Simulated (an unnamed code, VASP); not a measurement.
# Cross-check of TiO2 (Anatase) between VASP and the unnamed code, part 2 of 2

One calculation is typed for both programs; each brings its own data sets. How far apart do they land? The two relaxations start from unlike cells of this crystal (the structure described is the unnamed code's start), so only their ends are compared.

VASP 6.6.1 and the unnamed code.

So far: Set-up; the unnamed code: relaxation of cell and atoms, PBEsol, DFT+U.

## (3) VASP: relaxation of cell and atoms, PBEsol, DFT+U

Level of this step: PBEsol, DFT+U (Ti d 4 eV), zero-moment start; plane waves and PAW (Ti_sv, O) (VASP).

Its own start cell and the same functional, mesh and smearing now go to VASP, with its own data sets.

Lines of VASP's logs that name or quote its potential files are left out.

The input, INCAR:

```
SYSTEM = TiO2
PREC = Accurate
ENCUT = 600
EDIFF = 1E-07
NELM = 200
ISMEAR = 0
SIGMA = 0.02
LREAL = .FALSE.
ALGO = Normal
GGA = PS
NBANDS = 33
ISPIN = 2
MAGMOM = 0 -0 -0 0 0 -0
LDAU = .TRUE.
LDAUTYPE = 2
LDAUL = 2 -1
LDAUU = 4 0
LDAUJ = 0 0
LDAUPRINT = 1
LASPH = .TRUE.
LMAXMIX = 4
LORBIT = 11
LWAVE = .FALSE.
LCHARG = .FALSE.
ISIF = 3
IBRION = 2
NSW = 80
EDIFFG = -0.005
GGA_COMPAT = .FALSE.
NELMIN = 4
KPAR = 2
```

The input, POSCAR:

```
TiO2
1.0
   -1.9136608845      1.9136608845      4.8010844466
    1.9136608845     -1.9136608845      4.8010844466
    1.9136608845      1.9136608845     -4.8010844466
Ti O
2 4
Direct
    0.0000000000      0.0000000000      0.0000000000
    0.7500000000      0.2500000000      0.5000000000
    0.2078228492      0.2078228492      0.0000000000
    0.9578228492      0.4578228492      0.5000000000
    0.5421771508      0.0421771508      0.5000000000
    0.7921771508      0.7921771508      0.0000000000
```

The input, KPOINTS:

```
Automatic mesh
0
Gamma
8 8 8
0 0 0
```

PAW data sets: Ti_sv and O (PBE family, release 64).

Started as:

```sh
mpirun -np 2 vasp_std
```

Numbers of over 12 decimals in the logs are rounded to 6 here.

The program printed:

```text
[banner, memory and clock lines left out]
running    2 mpi-ranks, on    1 nodes
 distrk:  each k-point on    1 cores,    2 groups
 distr:  one band on    1 cores,    1 groups

 POSCAR found type information on POSCAR TiO
 POSCAR found :  2 types and       6 ions
|                                                                             |
|               ----> ADVICE to this user running VASP <----                  |
|                                                                             |
|     You enforced a specific xc type in the INCAR file but a different       |
|     [... a line on the potential file left out ...]
|     I HOPE YOU KNOW WHAT YOU ARE DOING!                                     |
|                                                                             |

 LDA part: xc-table for (Slater+PW92), standard interpolation
 POSCAR, INCAR and KPOINTS ok, starting setup
 FFT: planning ... GRIDC
 FFT: planning ... GRID_SOFT
 FFT: planning ... GRID
 WAVECAR not read
 entering main loop
       N       E                     dE             d eps       ncg     rms          rms(c)
DAV:   1     0.702273061275E+03    0.70227E+03   -0.26158E+04  7788   0.185E+03
DAV:   2     0.411529420699E+02   -0.66112E+03   -0.61868E+03  8327   0.535E+02
DAV:   3    -0.637014835466E+02   -0.10485E+03   -0.10288E+03 10795   0.199E+02
DAV:   4    -0.689584711174E+02   -0.52570E+01   -0.52438E+01 11877   0.433E+01
DAV:   5    -0.691572393069E+02   -0.19877E+00   -0.19872E+00 10216   0.677E+00    0.313E+01
DAV:   6    -0.503983438510E+02    0.18759E+02   -0.79033E+01 11027   0.885E+01    0.936E+00
DAV:   7    -0.508813567163E+02   -0.48301E+00   -0.12002E+01 10529   0.233E+01    0.783E+00
DAV:   8    -0.507341011249E+02    0.14726E+00   -0.10813E+00 10564   0.987E+00    0.286E+00
DAV:   9    -0.507690122520E+02   -0.34911E-01   -0.28023E-01 10552   0.337E+00    0.110E+00
DAV:  10    -0.507740971916E+02   -0.50849E-02   -0.87094E-02  9952   0.176E+00    0.792E-01
DAV:  11    -0.507679452883E+02    0.61519E-02   -0.28556E-02 10748   0.193E+00    0.210E-01
DAV:  12    -0.507673798087E+02    0.56548E-03   -0.20505E-03 10205   0.455E-01    0.765E-02
DAV:  13    -0.507674265083E+02   -0.46700E-04   -0.14043E-03 10900   0.399E-01    0.104E-01
DAV:  14    -0.507672852058E+02    0.14130E-03   -0.32223E-04 10857   0.191E-01    0.209E-02
DAV:  15    -0.507672827867E+02    0.24191E-05   -0.33143E-05 11694   0.428E-02    0.672E-03
DAV:  16    -0.507672832691E+02   -0.48243E-06   -0.24364E-06 10700   0.902E-03    0.701E-03
DAV:  17    -0.507672830962E+02    0.17294E-06   -0.19998E-06 10750   0.170E-02    0.359E-03
DAV:  18    -0.507672829491E+02    0.14708E-06   -0.42232E-07  7914   0.470E-03    0.140E-03
DAV:  19    -0.507672829247E+02    0.24357E-07   -0.10718E-07  4691   0.210E-03
   1 F= -.50767283E+02 E0= -.50767283E+02  d E =-.507673E+02  mag=     0.0000
 curvature:   0.00 expect dE= 0.000E+00 dE for cont linesearch  0.000E+00
 trial: gam= 0.00000 g(F)=  0.186E-05 g(S)=  0.234E-04 ort = 0.000E+00 (trialstep = 0.100E+01)
 search vector abs. value=  0.253E-04
 bond charge predicted
       N       E                     dE             d eps       ncg     rms          rms(c)
DAV:   1    -0.507674550231E+02   -0.17207E-03   -0.58817E-03 10523   0.730E-01    0.120E-01
DAV:   2    -0.507672998142E+02    0.15521E-03   -0.57452E-04  8904   0.208E-01    0.480E-02
DAV:   3    -0.507672712058E+02    0.28608E-04   -0.23475E-04  9081   0.871E-02    0.121E-02
DAV:   4    -0.507672727484E+02   -0.15427E-05   -0.38357E-05 11395   0.286E-02    0.102E-02
DAV:   5    -0.507672744706E+02   -0.17221E-05   -0.21905E-06  9685   0.128E-02    0.607E-03
DAV:   6    -0.507672774569E+02   -0.29863E-05   -0.38644E-06 13177   0.774E-03    0.447E-03
DAV:   7    -0.507672781618E+02   -0.70496E-06   -0.44816E-07  9141   0.499E-03    0.137E-03
DAV:   8    -0.507672782938E+02   -0.13195E-06   -0.75821E-08  4679   0.157E-03    0.629E-04
DAV:   9    -0.507672783683E+02   -0.74531E-07   -0.31569E-08  4087   0.121E-03
   2 F= -.50767278E+02 E0= -.50767278E+02  d E =0.455641E-05  mag=     0.0000
 trial-energy change:    0.000005  1 .order    0.000003   -0.000025    0.000032
 step:   0.4087(harm=  0.4448)  dis= 0.00006  next Energy=   -50.767288 (dE=-0.507E-05)
 bond charge predicted
       N       E                     dE             d eps       ncg     rms          rms(c)
DAV:   1    -0.507673501665E+02   -0.71873E-04   -0.20608E-03 10503   0.432E-01    0.706E-02
DAV:   2    -0.507672977398E+02    0.52427E-04   -0.20233E-04  8932   0.123E-01    0.285E-02
DAV:   3    -0.507672875820E+02    0.10158E-04   -0.81906E-05  9037   0.514E-02    0.721E-03
DAV:   4    -0.507672875802E+02    0.18244E-08   -0.13478E-05 11384   0.171E-02    0.603E-03
DAV:   5    -0.507672877587E+02   -0.17849E-06   -0.76298E-07  9274   0.765E-03    0.351E-03
DAV:   6    -0.507672880516E+02   -0.29294E-06   -0.13643E-06 12551   0.454E-03    0.265E-03
DAV:   7    -0.507672879573E+02    0.94334E-07   -0.12987E-07  5453   0.291E-03
   3 F= -.50767288E+02 E0= -.50767288E+02  d E =-.503255E-05  mag=    -0.0000
 curvature:  -0.22 expect dE=-0.284E-06 dE for cont linesearch -0.139E-11
 trial: gam= 0.05119 g(F)=  0.136E-06 g(S)=  0.115E-05 ort =-0.126E-07 (trialstep = 0.882E+00)
 search vector abs. value=  0.135E-05
 reached required accuracy - stopping structural energy minimisation
```

OUTCAR, selected parts (step 3):

```text
ion  position               nearest neighbor table
   1  0.000  0.000  0.000-   5 1.96   4 1.96   5 1.96   4 1.96   3 2.00   6 2.00
   2  0.750  0.250  0.500-   6 1.96   3 1.96   6 1.96   3 1.96   4 2.00   5 2.00
   3  0.208  0.208  0.000-   2 1.96   2 1.96   1 2.00
   4  0.958  0.458  0.500-   1 1.96   1 1.96   2 2.00
   5  0.542  0.042  0.500-   1 1.96   1 1.96   2 2.00
   6  0.792  0.792  0.000-   2 1.96   2 1.96   1 2.00

  LATTYP: Found a body centered tetragonal cell.
 ALAT       =     3.8273217690
 C/A-ratio  =     2.5088480856

 Subroutine GETGRP returns: Found 16 space group operations
 (whereof  8 operations were pure point group operations)

The static configuration has the point symmetry D_2d.
 The point group associated with its full space group is D_4h.

 Found     59 irreducible k-points:

   k-points           NKPTS =     59   k-points in BZ     NKDIM =     59   number of bands    NBANDS=     33

   dimension x,y,z NGX =    48 NGY =   48 NGZ =   48
   dimension x,y,z NGXF=    96 NGYF=   96 NGZF=   96

   ENCUT  =  600.0 eV  44.10 Ry    6.64 a.u.  11.01 11.01 11.01*2*pi/ulx,y,z

   NELECT =      48.0000    total number of electrons

 k-points in reciprocal lattice and weights: Automatic mesh
   0.00000000  0.00000000  0.00000000       0.002
   0.12500000 -0.00000000  0.00000000       0.016
   0.25000000 -0.00000000  0.00000000       0.016
   0.37500000  0.00000000  0.00000000       0.016
   0.50000000 -0.00000000  0.00000000       0.008
   0.12500000  0.12500000  0.00000000       0.016
   0.25000000  0.12500000  0.00000000       0.031
   0.37500000  0.12500000  0.00000000       0.031
   0.50000000  0.12500000  0.00000000       0.031
[...]
-0.37500000 -0.37500000  0.37500000       0.004
   0.50000000  0.50000000  0.50000000       0.002

atom =   1  type =  1  l = 2

 onsite density matrix

spin component  1

  0.1054 -0.0000  0.0000  0.0000 -0.0000
 -0.0000  0.1013 -0.0000 -0.0000 -0.0000
  0.0000 -0.0000  0.2503  0.0000  0.0000
  0.0000 -0.0000  0.0000  0.1013  0.0000
 -0.0000 -0.0000  0.0000  0.0000  0.2465

spin component  2

  0.1054  0.0000 -0.0000  0.0000 -0.0000
  0.0000  0.1013 -0.0000  0.0000 -0.0000
 -0.0000 -0.0000  0.2503 -0.0000  0.0000
  0.0000  0.0000 -0.0000  0.1013  0.0000
 -0.0000 -0.0000  0.0000  0.0000  0.2465

 occupancies and eigenvectors

  o =  0.1013  v =  0.0000  0.6417 -0.0000 -0.7670 -0.0000  0.0000  0.0000  0.0000  0.0000  0.0000      0.0000  0.0000  0.0000  0.0000  0.0000  0.0000  0.0000  0.0000  0.0000  0.0000
[...]
o =  0.1013  v =  0.0000 -0.3194  0.0000 -0.9476  0.0000  0.0000  0.0000  0.0000  0.0000  0.0000      0.0000  0.0000  0.0000  0.0000  0.0000  0.0000  0.0000  0.0000  0.0000  0.0000
  o =  0.1013  v =  0.0000  0.0000  0.0000  0.0000  0.0000  0.0000  0.8340 -0.0000 -0.5518  0.0000      0.0000  0.0000  0.0000  0.0000  0.0000  0.0000  0.0000  0.0000  0.0000  0.0000
  o =  0.1013  v =  0.0000  0.0000  0.0000  0.0000  0.0000  0.0000  0.5518 -0.0000  0.8340  0.0000      0.0000  0.0000  0.0000  0.0000  0.0000  0.0000  0.0000  0.0000  0.0000  0.0000
  o =  0.1054  v =  1.0000  0.0000  0.0000  0.0000  0.0000  0.0000  0.0000  0.0000  0.0000  0.0000      0.0000  0.0000  0.0000  0.0000  0.0000  0.0000  0.0000  0.0000  0.0000  0.0000
  o =  0.1054  v =  0.0000  0.0000  0.0000  0.0000  0.0000  1.0000  0.0000  0.0000  0.0000  0.0000      0.0000  0.0000  0.0000  0.0000  0.0000  0.0000  0.0000  0.0000  0.0000  0.0000
  o =  0.2465  v =  0.0000 -0.0000 -0.0000  0.0000  1.0000  0.0000  0.0000  0.0000  0.0000  0.0000      0.0000  0.0000  0.0000  0.0000  0.0000  0.0000  0.0000  0.0000  0.0000  0.0000
  o =  0.2465  v =  0.0000  0.0000  0.0000  0.0000  0.0000  0.0000 -0.0000 -0.0000  0.0000  1.0000      0.0000  0.0000  0.0000  0.0000  0.0000  0.0000  0.0000  0.0000  0.0000  0.0000
  o =  0.2503  v =  0.0000 -0.0000 -1.0000 -0.0000 -0.0000  0.0000  0.0000  0.0000  0.0000  0.0000      0.0000  0.0000  0.0000  0.0000  0.0000  0.0000  0.0000  0.0000  0.0000  0.0000
  o =  0.2503  v =  0.0000  0.0000  0.0000  0.0000  0.0000  0.0000 -0.0000 -1.0000  0.0000 -0.0000      0.0000  0.0000  0.0000  0.0000  0.0000  0.0000  0.0000  0.0000  0.0000  0.0000

 average (electrostatic) potential at core
       1 -78.1657       2 -78.1657       3 -70.2371       4 -70.2371       5 -70.2371
       6 -70.2371

 E-fermi :   3.3546

 spin component 1
 k-point     1 :       0.0000    0.0000    0.0000
  band No.  band energies     occupation
    ...
     20       2.4436      1.00000
     21       2.4752      1.00000
     22       2.4752      1.00000
     23       2.7865      1.00000
     24       2.7865      1.00000
     25       5.7891      0.00000
     26       6.5529      0.00000
     27       7.4993      0.00000
     28       7.4993      0.00000
     29       7.5823      0.00000
    ...

 k-point     2 :       0.1250   -0.0000    0.0000
  band No.  band energies     occupation
    ...
     20       2.1208      1.00000
     21       2.3877      1.00000
     22       2.4532      1.00000
     23       2.5937      1.00000
     24       2.7855      1.00000
     25       6.0942      0.00000
     26       6.6012      0.00000
     27       7.1021      0.00000
     28       7.3317      0.00000
     29       7.4700      0.00000
    ...

 k-point     3 :       0.2500   -0.0000    0.0000
  band No.  band energies     occupation
    ...
     20       1.5458      1.00000
     21       1.9968      1.00000
     22       2.4223      1.00000
     23       2.4450      1.00000
     24       2.6953      1.00000
     25       6.5977      0.00000
     26       6.8389      0.00000
     27       6.8568      0.00000
     28       7.2011      0.00000
     29       7.4108      0.00000
    ...

 k-point     4 :       0.3750    0.0000    0.0000
  band No.  band energies     occupation
    ...
     20       1.3197      1.00000
     21       1.5940      1.00000
     22       2.3349      1.00000
     23       2.3666      1.00000
     24       2.5894      1.00000
     25       6.7781      0.00000
     26       6.9885      0.00000
     27       7.1459      0.00000
     28       7.2307      0.00000
     29       7.5586      0.00000
    ...

 k-point     5 :       0.5000   -0.0000    0.0000
  band No.  band energies     occupation
    ...
     20       1.2591      1.00000
     21       1.4117      1.00000
     22       2.3028      1.00000
     23       2.3165      1.00000
     24       2.5572      1.00000
     25       6.8646      0.00000
     26       7.0918      0.00000
     27       7.1075      0.00000
     28       7.2721      0.00000
     29       7.8265      0.00000
    ...

 k-point     6 :       0.1250    0.1250    0.0000
  band No.  band energies     occupation
    ...
     20       1.9766      1.00000
     21       2.0031      1.00000
     22       2.3555      1.00000
     23       2.5134      1.00000
     24       2.8978      1.00000
     25       6.3377      0.00000
     26       6.5970      0.00000
     27       6.9610      0.00000
     28       7.2898      0.00000
     29       7.3254      0.00000
    ...

  Total       -0.0026998     -0.0026998      0.0113135      0.0000000      0.0000000      0.0000000
  in kB       -0.0615244     -0.0615244      0.2578165      0.0000000      0.0000000      0.0000000
  external PRESSURE =       0.0449226 kB  Pullay stress =       0.0000000 kB

  energy-cutoff  :      600.00
  volume of cell :       70.31
      direct lattice vectors                 reciprocal lattice vectors
    -1.913442191  1.913442191  4.800733216     0.000000000  0.261309175  0.104150757
     1.913442191 -1.913442191  4.800733216     0.261309175  0.000000000  0.104150757
     1.913442191  1.913442191 -4.800733216     0.261309175  0.261309175  0.000000000

 POSITION                                       TOTAL-FORCE (eV/Angst)
 -----------------------------------------------------------------------------------
      0.00000      0.00000     -0.00000         0.000000      0.000000      0.000000
      0.00000      1.91344      2.40037         0.000000      0.000000      0.000000
      0.00000      0.00000      1.99534        -0.000000      0.000000     -0.000839
      0.00000      1.91344      4.39571         0.000000     -0.000000     -0.000839
     -0.00000      1.91344      0.40502         0.000000     -0.000000      0.000839
      0.00000      0.00000      7.60612        -0.000000      0.000000      0.000839
 -----------------------------------------------------------------------------------
    total drift:                                0.000000     -0.000000     -0.000000

  FREE ENERGIE OF THE ION-ELECTRON SYSTEM (eV)
  ---------------------------------------------------
  free  energy   TOTEN  =       -50.7672879573 eV

  energy  without entropy=      -50.7672879573  energy(sigma->0) =      -50.76728796

 reached required accuracy - stopping structural energy minimisation

 total charge
# of ion       s       p       d       tot
------------------------------------------
    1        2.231   6.305   1.582  10.117
    2        2.231   6.305   1.582  10.117
    3        1.560   3.502   0.000   5.062
    4        1.560   3.502   0.000   5.062
    5        1.560   3.502   0.000   5.062
    6        1.560   3.502   0.000   5.062
--------------------------------------------------
tot         10.701  26.616   3.164  40.481

 magnetization (x)
# of ion       s       p       d       tot
------------------------------------------
    1        0.000  -0.000   0.000   0.000
    2        0.000  -0.000   0.000   0.000
    3       -0.000  -0.000   0.000  -0.000
    4       -0.000  -0.000   0.000  -0.000
    5       -0.000  -0.000   0.000  -0.000
    6       -0.000  -0.000   0.000  -0.000
--------------------------------------------------
tot          0.000  -0.000   0.000   0.000

[... 1 further part left out ...]
```

CONTCAR:

```
TiO2
   1.00000000000000
    -1.9134421906564945    1.9134421906564945    4.8007332160354919
     1.9134421906564945   -1.9134421906564945    4.8007332160354919
     1.9134421906564945    1.9134421906564945   -4.8007332160354919
  Ti              O
     2     4
Direct
     0.0000000000000000    0.0000000000000000    0.0000000000000000
     0.7500000000000000    0.2500000000000000    0.5000000000000000
     0.2078164773583427    0.2078164773583427    0.0000000000000000
     0.9578164773583426    0.4578164773583427    0.5000000000000000
     0.5421835226416574    0.0421835226416573    0.5000000000000000
     0.7921835226416574    0.7921835226416574    0.0000000000000000
```

This run allows spin, but its moments start at zero, where symmetry between the spins tends to hold them, although Ti can carry a moment.

## (4) Differences

Known differences besides the potentials themselves: U acts on the PAW sphere in VASP and on atomic orbitals in the unnamed code, so only states and trends compare; the cutoff is 420 eV in the unnamed code and 600 eV in VASP; the unnamed code makes its cores anew for this functional, VASP keeps those of its PBE data sets; the unnamed code adds a Pulay correction to the stress that steers its cell, VASP none. Total energies have different zeros and are not compared.

Compared:

```tsv
quantity	unnamed code	VASP	difference
volume (Å³)	69.15	70.31	-1.64 %
edge a after relaxation, in the typed setting (Å)	5.516	5.511	+0.10 %
```

## (5) Outcome

| Quantity | Value |
| --- | --- |
| difference in volume (relaxation of cell and atoms, PBEsol, DFT+U) | -1.6 % |

What this shows: The difference in volume is -1.6 % (relaxation of cell and atoms, PBEsol, DFT+U). What causes the difference of the relaxation of cell and atoms, PBEsol, DFT+U pair stays open here. 1 further pair of this series is not shown here. How closely two codes agree says nothing of how well the functional describes the real material.

[Lines on the potential files, build, host, timing and source positions are cut from VASP's logs without a mark.]

[Logs are printed without paths, hosts, clocks, repeated set-up lines and the standing remarks that a program may print on its own settings, such as how far it seeks lower states.]

[Hosts, paths, dates, database ids (printed as entryN), source tags and the programs' standing remarks are cut or masked in the printed files.]

[VASP runs that did not converge can be left out without a line of their own.]
